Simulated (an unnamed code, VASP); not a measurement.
**Cross-check of Ru (Ruthenium) between VASP and the unnamed code**

Aim: how closely do two programs agree when they are given the same cell, functional and k mesh? The cell comes out of the VASP series on this material, whose earlier steps may have relaxed, scaled or displaced it; both programs get it as it stands.

Main program and level: unnamed code; plane waves, with VASP 6.6.1 beside it; band structure at PBEsol and electric field gradients at PBEsol.

**1. Set-up**

Symmetry: P6_3/mmc, No. 194, hexagonal system. The conventional cell has a = 2.696 Å, b = 2.696 Å, c = 4.224 Å, α = 90.00°, β = 90.00°, γ = 120.00°. Nearest to Ru lie 12 Ru at 2.62 to 2.70 Å.

As a file:

```xyz
2
Lattice="2.6959 0.0000 0.0000 -1.3479 2.3347 0.0000 0.0000 0.0000 4.2238" Properties=species:S:1:pos:R:3 pbc="T T T"
Ru    0.0000    1.5565    1.0560
Ru    1.3479    0.7782    3.1679
```

**2. VASP: band structure, PBEsol**

Levels along a path test the potential and the projectors away from the mesh points.

Lines of VASP's logs that name or quote its potential files are left out.

Contents of INCAR:

```
SYSTEM = Ru
PREC = Accurate
ENCUT = 400
EDIFF = 1E-06
NELM = 100
ISMEAR = 1
SIGMA = 0.2
LREAL = .FALSE.
ALGO = Normal
GGA = PS
NBANDS = 26
LASPH = .TRUE.
LORBIT = 11
LWAVE = .FALSE.
LCHARG = .FALSE.
KPAR = 2
```

Contents of POSCAR:

```
Ru
1.0
    2.6958523929      0.0000000000      0.0000000000
   -1.3479261964      2.3346766571      0.0000000000
    0.0000000000      0.0000000000      4.2238399790
Ru
2
Direct
    0.3333333333      0.6666666667      0.2500000000
    0.6666666667      0.3333333333      0.7500000000
```

Contents of KPOINTS:

```
Automatic mesh
0
Gamma
9 9 5
0 0 0
```

Contents of KPOINTS_OPT:

```
Line mode
16
Line-mode
Reciprocal
  0.00000000   0.00000000   0.00000000 GAMMA
  0.50000000   0.00000000   0.00000000 M

  0.50000000   0.00000000   0.00000000 M
  0.33333333   0.33333333   0.00000000 K

  0.33333333   0.33333333   0.00000000 K
  0.00000000   0.00000000   0.00000000 GAMMA

  0.00000000   0.00000000   0.00000000 GAMMA
  0.00000000   0.00000000   0.50000000 A

  0.00000000   0.00000000   0.50000000 A
  0.50000000   0.00000000   0.50000000 L

  0.50000000   0.00000000   0.50000000 L
  0.33333333   0.33333333   0.50000000 H

  0.33333333   0.33333333   0.50000000 H
  0.00000000   0.00000000   0.50000000 A

  0.50000000   0.00000000   0.50000000 L
  0.50000000   0.00000000   0.00000000 M

  0.33333333   0.33333333   0.00000000 K
  0.33333333   0.33333333   0.50000000 H
```

PAW data sets: Ru_pv (PBE family, release 64).

Started as:

```bash
$ mpirun -np 2 vasp_std
```

Numbers of over 12 decimals in the logs are rounded to 6 here.

What it wrote:

```text
[banner, memory and clock lines left out]
running    2 mpi-ranks, on    1 nodes
 distrk:  each k-point on    1 cores,    2 groups
 distr:  one band on    1 cores,    1 groups

 POSCAR found type information on POSCAR Ru
 POSCAR found :  1 types and       2 ions
|                                                                             |
|               ----> ADVICE to this user running VASP <----                  |
|                                                                             |
|     You enforced a specific xc type in the INCAR file but a different       |
|     [... a line on the potential file left out ...]
|     I HOPE YOU KNOW WHAT YOU ARE DOING!                                     |
|                                                                             |

 LDA part: xc-table for (Slater+PW92), standard interpolation
 POSCAR, INCAR and KPOINTS ok, starting setup
 FFT: planning ... GRIDC
 FFT: planning ... GRID_SOFT
 FFT: planning ... GRID
 WAVECAR not read
 entering main loop
       N       E                     dE             d eps       ncg     rms          rms(c)
DAV:   1     0.251665441564E+03    0.25167E+03   -0.14259E+04  1888   0.995E+02
DAV:   2    -0.159641837864E+02   -0.26763E+03   -0.25746E+03  2012   0.343E+02
DAV:   3    -0.219243441054E+02   -0.59602E+01   -0.59166E+01  2406   0.567E+01
DAV:   4    -0.219531706482E+02   -0.28827E-01   -0.28780E-01  2062   0.413E+00
DAV:   5    -0.219533287524E+02   -0.15810E-03   -0.15809E-03  1974   0.295E-01    0.202E+01
DAV:   6    -0.204930018292E+02    0.14603E+01   -0.21851E+00  1950   0.141E+01    0.515E+00
DAV:   7    -0.203767092594E+02    0.11629E+00   -0.18715E-01  2080   0.385E+00    0.102E+00
DAV:   8    -0.203666264653E+02    0.10083E-01   -0.67468E-03  1940   0.745E-01    0.405E-01
DAV:   9    -0.203653135541E+02    0.13129E-02   -0.96589E-04  2014   0.297E-01    0.335E-02
DAV:  10    -0.203653334245E+02   -0.19870E-04   -0.34299E-05  2020   0.495E-02    0.134E-02
DAV:  11    -0.203653318213E+02    0.16032E-05   -0.36579E-06  1974   0.187E-02    0.220E-03
DAV:  12    -0.203653315152E+02    0.30606E-06   -0.14366E-07   998   0.330E-03
   1 F= -.20365332E+02 E0= -.20364343E+02  d E =-.296441E-02
 Start KPOINTS_OPT (optional k-point list driver)
k-point batch [1-36\144]
       N       E                     dE             ncg
DAV:   1     0.258972033670E+04   -0.30674E+05     1888
DAV:   2    -0.701029476304E+04   -0.96000E+04     2104
DAV:   3    -0.722518263387E+04   -0.21489E+03     2346
DAV:   4    -0.722629584099E+04   -0.11132E+01     2046
DAV:   5    -0.722630304428E+04   -0.72033E-02     2040
DAV:   6    -0.722630310383E+04   -0.59550E-04     1922
DAV:   7    -0.722630310447E+04   -0.64144E-06     1494
[...]
k-point batch [109-144\144]
       N       E                     dE             ncg
DAV:   1     0.260608656026E+04   -0.38036E+05     1912
DAV:   2    -0.698640398049E+04   -0.95925E+04     2094
DAV:   3    -0.720275818026E+04   -0.21635E+03     2382
DAV:   4    -0.720378847818E+04   -0.10303E+01     2018
DAV:   5    -0.720379421482E+04   -0.57366E-02     1966
DAV:   6    -0.720379426917E+04   -0.54356E-04     1822
DAV:   7    -0.720379426981E+04   -0.63152E-06     1478
```

Parts of OUTCAR (step 2):

```text
ion  position               nearest neighbor table
   1  0.333  0.667  0.250-   2 2.62   2 2.62   2 2.62   2 2.62   2 2.62   2 2.62
   2  0.667  0.333  0.750-   1 2.62   1 2.62   1 2.62   1 2.62   1 2.62   1 2.62

  LATTYP: Found a hexagonal cell.
 ALAT       =     2.6958523929
 C/A-ratio  =     1.5667920062

 Subroutine GETGRP returns: Found 24 space group operations
 (whereof 12 operations were pure point group operations)

The static configuration has the point symmetry D_3d.
 The point group associated with its full space group is D_6h.

 Found     36 irreducible k-points:

   k-points           NKPTS =     36   k-points in BZ     NKDIM =     36   number of bands    NBANDS=     26

   dimension x,y,z NGX =    18 NGY =   18 NGZ =   28
   dimension x,y,z NGXF=    36 NGYF=   36 NGZF=   56

   ENCUT  =  400.0 eV  29.40 Ry    5.42 a.u.   4.40  4.40  6.89*2*pi/ulx,y,z

   NELECT =      28.0000    total number of electrons

 k-points in reciprocal lattice and weights: Automatic mesh
   0.00000000  0.00000000  0.00000000       0.002
   0.11111111  0.00000000  0.00000000       0.015
   0.22222222  0.00000000  0.00000000       0.015
   0.33333333  0.00000000  0.00000000       0.015
   0.44444444  0.00000000  0.00000000       0.015
   0.11111111  0.11111111  0.00000000       0.015
   0.22222222  0.11111111  0.00000000       0.030
   0.33333333  0.11111111  0.00000000       0.030
   0.44444444  0.11111111  0.00000000       0.015
[...]
0.33333333  0.22222222  0.40000000       0.059
   0.33333333  0.33333333  0.40000000       0.010

 average (electrostatic) potential at core
       1 -66.7752       2 -66.7752

 E-fermi :  13.1902

 k-point     1 :       0.0000    0.0000    0.0000
  band No.  band energies     occupation
    ...
     11      10.6808      2.00000
     12      11.1098      2.00000
     13      11.1098      2.00000
     14      11.5783      2.00000
     15      11.5783      2.00000
     16      14.3203     -0.00000
     17      14.3203     -0.00000
     18      14.4746     -0.00000
     19      23.3119      0.00000
     20      23.3394      0.00000
    ...

 k-point     2 :       0.1111    0.0000    0.0000
  band No.  band energies     occupation
    ...
     12      11.0574      2.00000
     13      11.2208      2.00000
     14      11.3058      2.00000
     15      11.4547      2.00000
     16      12.4178      2.00000
     17      14.4932     -0.00000
     18      17.0839     -0.00000
     19      23.3077      0.00000
     20      23.3392      0.00000
     21      23.7207      0.00000
    ...

 k-point     3 :       0.2222    0.0000    0.0000
  band No.  band energies     occupation
    ...
     12      10.7441      2.00000
     13      11.6590      2.00000
     14      11.8020      2.00000
     15      12.1560      2.00000
     16      12.4079      2.00000
     17      14.8006     -0.00000
     18      19.9903      0.00000
     19      23.2776      0.00000
     20      23.3395      0.00000
     21      23.5150      0.00000
    ...

  Total       -0.3229390     -0.3229390      0.5420832     -0.0000000      0.0000000      0.0000000
  in kB      -19.4625987    -19.4625987     32.6697794     -0.0000000      0.0000000      0.0000000
  external PRESSURE =      -2.0851393 kB  Pullay stress =       0.0000000 kB

  energy-cutoff  :      400.00
  volume of cell :       26.58
      direct lattice vectors                 reciprocal lattice vectors
     2.695852393  0.000000000  0.000000000     0.370940190  0.214162419  0.000000000
    -1.347926196  2.334676657  0.000000000     0.000000000  0.428324838  0.000000000
     0.000000000  0.000000000  4.223839979     0.000000000  0.000000000  0.236751393

 POSITION                                       TOTAL-FORCE (eV/Angst)
 -----------------------------------------------------------------------------------
     -0.00000      1.55645      1.05596        -0.000000     -0.000000      0.000000
      1.34793      0.77823      3.16788         0.000000      0.000000      0.000000
 -----------------------------------------------------------------------------------
    total drift:                               -0.000000      0.000000     -0.000000

  FREE ENERGIE OF THE ION-ELECTRON SYSTEM (eV)
  ---------------------------------------------------
  free  energy   TOTEN  =       -20.3653315152 eV

  energy  without entropy=      -20.3623671024  energy(sigma->0) =      -20.36434338

 total charge
# of ion       s       p       d       tot
------------------------------------------
    1        0.412   6.334   5.963  12.709
    2        0.412   6.334   5.963  12.709
--------------------------------------------------
tot          0.824  12.668  11.926  25.418

[... 3 further parts left out ...]
```

Spin-orbit coupling is off here; it would split degenerate levels.

**3. The unnamed code: band structure, PBEsol**

The unnamed code runs on its default PAW (the set named soft_2) files.

The same cell, functional, mesh and smearing now go to the unnamed code, which takes its cutoff from its data sets.

Contents of input.yaml:

```yaml
crystal:
  lattice:
    - [2.6958523929, 0.0, 0.0]
    - [-1.3479261964, 2.3346766571, 0.0]
    - [0.0, 0.0, 4.223839979]
  atoms:
    - { symbol: Ru, position: [0.3333333333, 0.6666666667, 0.25] }
    - { symbol: Ru, position: [0.6666666667, 0.3333333333, 0.75] }
hamiltonian:
  xc: pbesol
  pseudopotentials: { kind: paw }
kpoints:
  mp_grid: { grid: [9, 9, 5] }
  band_path:
    path:
      - [0.0, 0.0, 0.0]
      - [0.13333, 0.0, 0.0]
      - [0.3, 0.0, 0.0]
      - [0.46667, 0.0, 0.0]
      - [0.46667, 0.06667, 0.0]
      - [0.41111, 0.17778, 0.0]
      - [0.35556, 0.28889, 0.0]
      - [0.28889, 0.28889, 0.0]
      - [0.17778, 0.17778, 0.0]
      - [0.06667, 0.06667, 0.0]
      - [0.0, 0.0, 0.03333]
      - [0.0, 0.0, 0.2]
      - [0.0, 0.0, 0.36667]
      - [0.0, 0.0, 0.5]
      - [0.16667, 0.0, 0.5]
      - [0.3, 0.0, 0.5]
      - [0.46667, 0.0, 0.5]
      - [0.46667, 0.06667, 0.5]
      - [0.41111, 0.17778, 0.5]
      - [0.35556, 0.28889, 0.5]
      - [0.28889, 0.28889, 0.5]
      - [0.17778, 0.17778, 0.5]
      - [0.06667, 0.06667, 0.5]
      - [0.5, 0.0, 0.46667]
      - [0.5, 0.0, 0.3]
      - [0.5, 0.0, 0.13333]
      - [0.33333, 0.33333, 0.0]
      - [0.33333, 0.33333, 0.16667]
      - [0.33333, 0.33333, 0.33333]
      - [0.33333, 0.33333, 0.5]
    npoints: 1
scf:
  occupations: { method: methfessel_paxton, width: 0.2 }
  n_extra_bands: 7
output:
  forces: true
  stress: true
  eigenvalues: true
```

Started as:

```bash
$ dft run input.yaml --threads 2 --pin off --max-ram 4608MiB --backend cpu --events-out ev --progress --plain --runs-dir out
```

What it wrote:

```text
scf.n_extra_bands = 7 over 16 filled bands (N_el = 32.0): the run solves 23 bands
Engine: dft, aarch64-unknown-linux-gnu
Pseudopotentials: kind: paw
Pseudopotential: Ru, paw, valence charge 16, recommended cutoff 420 eV (normal), Ru.paw
Functional definition: PBEsol
  exchange = pbesol_x
  correlation = pbesol_c
Crystal: 2 atoms, lattice volume = 26.585 Å³
Basis set: ecut = 420 eV, 537 PW (Γ), exchange–correlation on 40×40×60 points (8 copies of the dense FFT grid, shifted against one another)
Bands: 23, of which v1, the nominal top of the filled ones, is band 16 counted from 1 (15 counted from 0)
Symmetry: 24 space group operations
Space group: P63/mmc (ITA 194), of the structure as read, at distance tolerance 3.0e-5 Å
k-points: 36 of 405
Non-local potential: Ru, projectors of the file, l = 0: 3, l = 1: 2, l = 2: 2, l = 3: 1
PAW form: soft (Blöchl's): semilocal exchange-correlation on the pseudo side does not see the compensation charge
PAW frozen core: Ru, regenerated for the run's functional, and the local potential with it (the file was generated under x = pbe(κ = 0.804, μ = 0.219515), c = pbe(β = 0.066725))
PAW one-centre angular grid: Ru, 590 points (default); XC on 64 Gauss nodes
Initial density: superposition of atomic densities (neutral atoms: chi_scale 0, normalization atom), corrected by the library's trained network
Initial wavefunctions: pseudopotential atomic-orbital guess
Functional: x = pbesol(κ = 0.804, μ = 0.123457), c = pbesol(β = 0.046)
SCF iter   1: F=—  HF=-11633.037820 eV  |F-HF|=—  |Δ(HF+E_count)|=         —  Δρ=1.18e-2  dr2=2.41e-2  ethr=1.77e-3  ⟨swp⟩=5.0  Hψ=3361  notcnv=0
preconditioner: auto → none  [metal: Δε(μ)=0.054 eV  Ē_g=10.607 eV  σ=0.200 eV  W_gap=0.22  n_scr=8 (ndim 8)  ℏωp=28.8 eV  f_vac=0.000  D(μ)=1.61/eV (n_scr^D=22)  sad-step TF]
SCF iter   2: F=—  HF=-11633.033580 eV  |F-HF|=—  |Δ(HF+E_count)|=   4.24e-3  S|Δr|=    0.00e0  Δρ=6.15e-3  dr2=6.38e-3  ethr=7.54e-5  ⟨swp⟩=2.0  Hψ=1280  notcnv=0
SCF iter   3: F=—  HF=-11633.032199 eV  |F-HF|=—  |Δ(HF+E_count)|=   1.38e-3  S|Δr|=    0.00e0  Δρ=3.69e-4  dr2=1.15e-5  ethr=1.99e-5  ⟨swp⟩=2.0  Hψ=1042  notcnv=0
SCF iter   4: F=—  HF=-11633.032191 eV  |F-HF|=—  |Δ(HF+E_count)|=   7.59e-6  S|Δr|=    0.00e0  Δρ=7.49e-5  dr2=9.49e-7  ethr=3.59e-8  ⟨swp⟩=2.0  Hψ=1354  notcnv=0
SCF iter   5: F=-11633.032191 eV  HF=-11633.032191 eV  |F-HF|=1.44e-8  |Δ(HF+E_count)|=   1.60e-7  S|Δr|=    0.00e0  Δρ=1.50e-5  dr2=2.43e-8  ethr=3.13e-10  ⟨swp⟩=6.9  Hψ=3776  notcnv=0
SCF 1 converged in 5 iterations: F = -11633.032191 eV  dr2 = 2.43e-8
  greatest PAW one-centre occupation: 0.998 electrons in one spin orbital (limit 2), on the Ru atom at site 1 (counted from 0), in its partial waves of l = 0
NSCF: frozen V_eff on 30 k-points
SCF converged after 5 iterations
Stability not checked: this state was not tested for a lower state beside it, because cold or Methfessel-Paxton smearing, or corrected tetrahedra, fill the levels in a way that the test cannot read (fill_not_monotonic; see scf.lower_state_search)
Free energy (F): -11633.032191 eV
Harris-Foulkes:  -11633.032191 eV  (|F-HF|=1.44e-8)
Internal energy: -11633.029239 eV  (E = F + TS)
E sigma→0 (E₀):  -11633.031453 eV
Entropy (-TS):   -0.002953 eV (-1.476 meV/atom)
Fermi energy:    24.091759 eV
--- Per-component energies (eV) ---
  E_band       = -92.750943
  E_kinetic    = 1029.587702
  E_local      = -2472.426688  (includes V_loc(G=0)·N_el)
  E_nonlocal   = 689.239939
  E_hartree    = 791.936062
  E_xc         = -379.743251
  E_vxc        = -478.422577  (∫ρ·V_xc dr)
  E_paw        = -6798.747750  (= ΣΔE_a)
  E_vpaw       = -444.602300  (= ΣTr[D̂ρ^β])
  E_aug_tail   = -0.000435  (compensation charges beyond the density's cutoff)
  E_ewald      = -4493.381410
  E_core_change = 0.506592  (= ΣΔE_core)
  E_smearing   = -0.002953  (= −TS)
  E_closure    = 0.000000  (closes the sum)
  Σ components = -11633.032191   (vs F -11633.032191, Δ=0.00e0)
--- Forces (eV/Å), atoms counted from 1 ---
  atom   1  Ru     0.00000000     0.00000000    -0.00000000
  atom   2  Ru     0.00000000    -0.00000000     0.00000000
  max |Σ_I F_I| component: 1.39e-17 eV/Å
--- Stress (GPa, compression-positive) ---
       -1.069498       0.000000      -0.000000
        0.000000      -1.069498       0.000000
       -0.000000       0.000000       4.143158
  P = ⅓ Tr σ = 0.6681 GPa (6.681 kbar)
--- Band table (eV; the first three rows and the last of 36) ---
  k-point 0: bands = [... 12 lower, 21.5802, 22.0094, 22.0094, 22.4781, 22.4781, 25.2229, 25.2229, 25.3758, ... 3 higher]
  k-point 1: bands = [... 12 lower, 21.3561, 21.7437, 21.7437, 23.0633, 23.0633, 24.0408, 25.2358, 25.2358, ... 3 higher]
  k-point 2: bands = [... 12 lower, 21.0495, 21.2639, 21.2639, 21.8977, 24.0993, 24.0993, 24.9351, 24.9351, ... 3 higher]
  k-point 35: bands = [... 12 lower, 21.1659, 21.1659, 22.6409, 23.1635, 25.2374, 25.2374, 32.3466, 32.3466, ... 3 higher]
```

Run time: 1.8 s. Hardware: 2 threads of Arm Neoverse N1, shared host; peak memory 0.27 GiB; 2.9 s of CPU time.

**4. Comparison**

Known differences besides the PAW data sets themselves: the data sets hold 32 valence electrons in the unnamed code (default PAW (the set named soft_2) files) and 28 in VASP; the cutoff is 420 eV in the unnamed code and 400 eV in VASP; the unnamed code makes its cores anew for this functional, VASP keeps those of its PBE data sets. Total energies have different zeros and are not compared.

The two programs side by side:

| quantity | unnamed code | VASP | difference |
| --- | --- | --- | --- |
| pressure (GPa) | 0.67 | -0.21 | +0.88 |

Levels from 3 eV below to 2 eV above the Fermi level differ by 1 meV r.m.s. and 3 meV at most; each VASP level is matched to the nearest of the unnamed code, which flatters the figure a little.

**5. What moves the difference**

An all-electron run, which needs no data sets, serves as referee.

| run | r.m.s. difference of levels near the Fermi level (meV) |
| --- | --- |
| as above | 1.5 |
| unnamed code's all-electron LAPW method | 2.3 |

The further unnamed-code run took 19 s on 2 threads of Arm Neoverse N1, shared host.

[end of part 1 of 2]

[Lines on the potential files, build, host, timing and source positions are cut from VASP's logs without a mark.]

[Logs are printed without paths, hosts, clocks, repeated set-up lines and the standing remarks that a program may print on its own settings, such as how far it seeks lower states.]

[Hosts, paths, dates, database ids (printed as entryN), source tags and the programs' standing remarks are cut or masked in the printed files.]
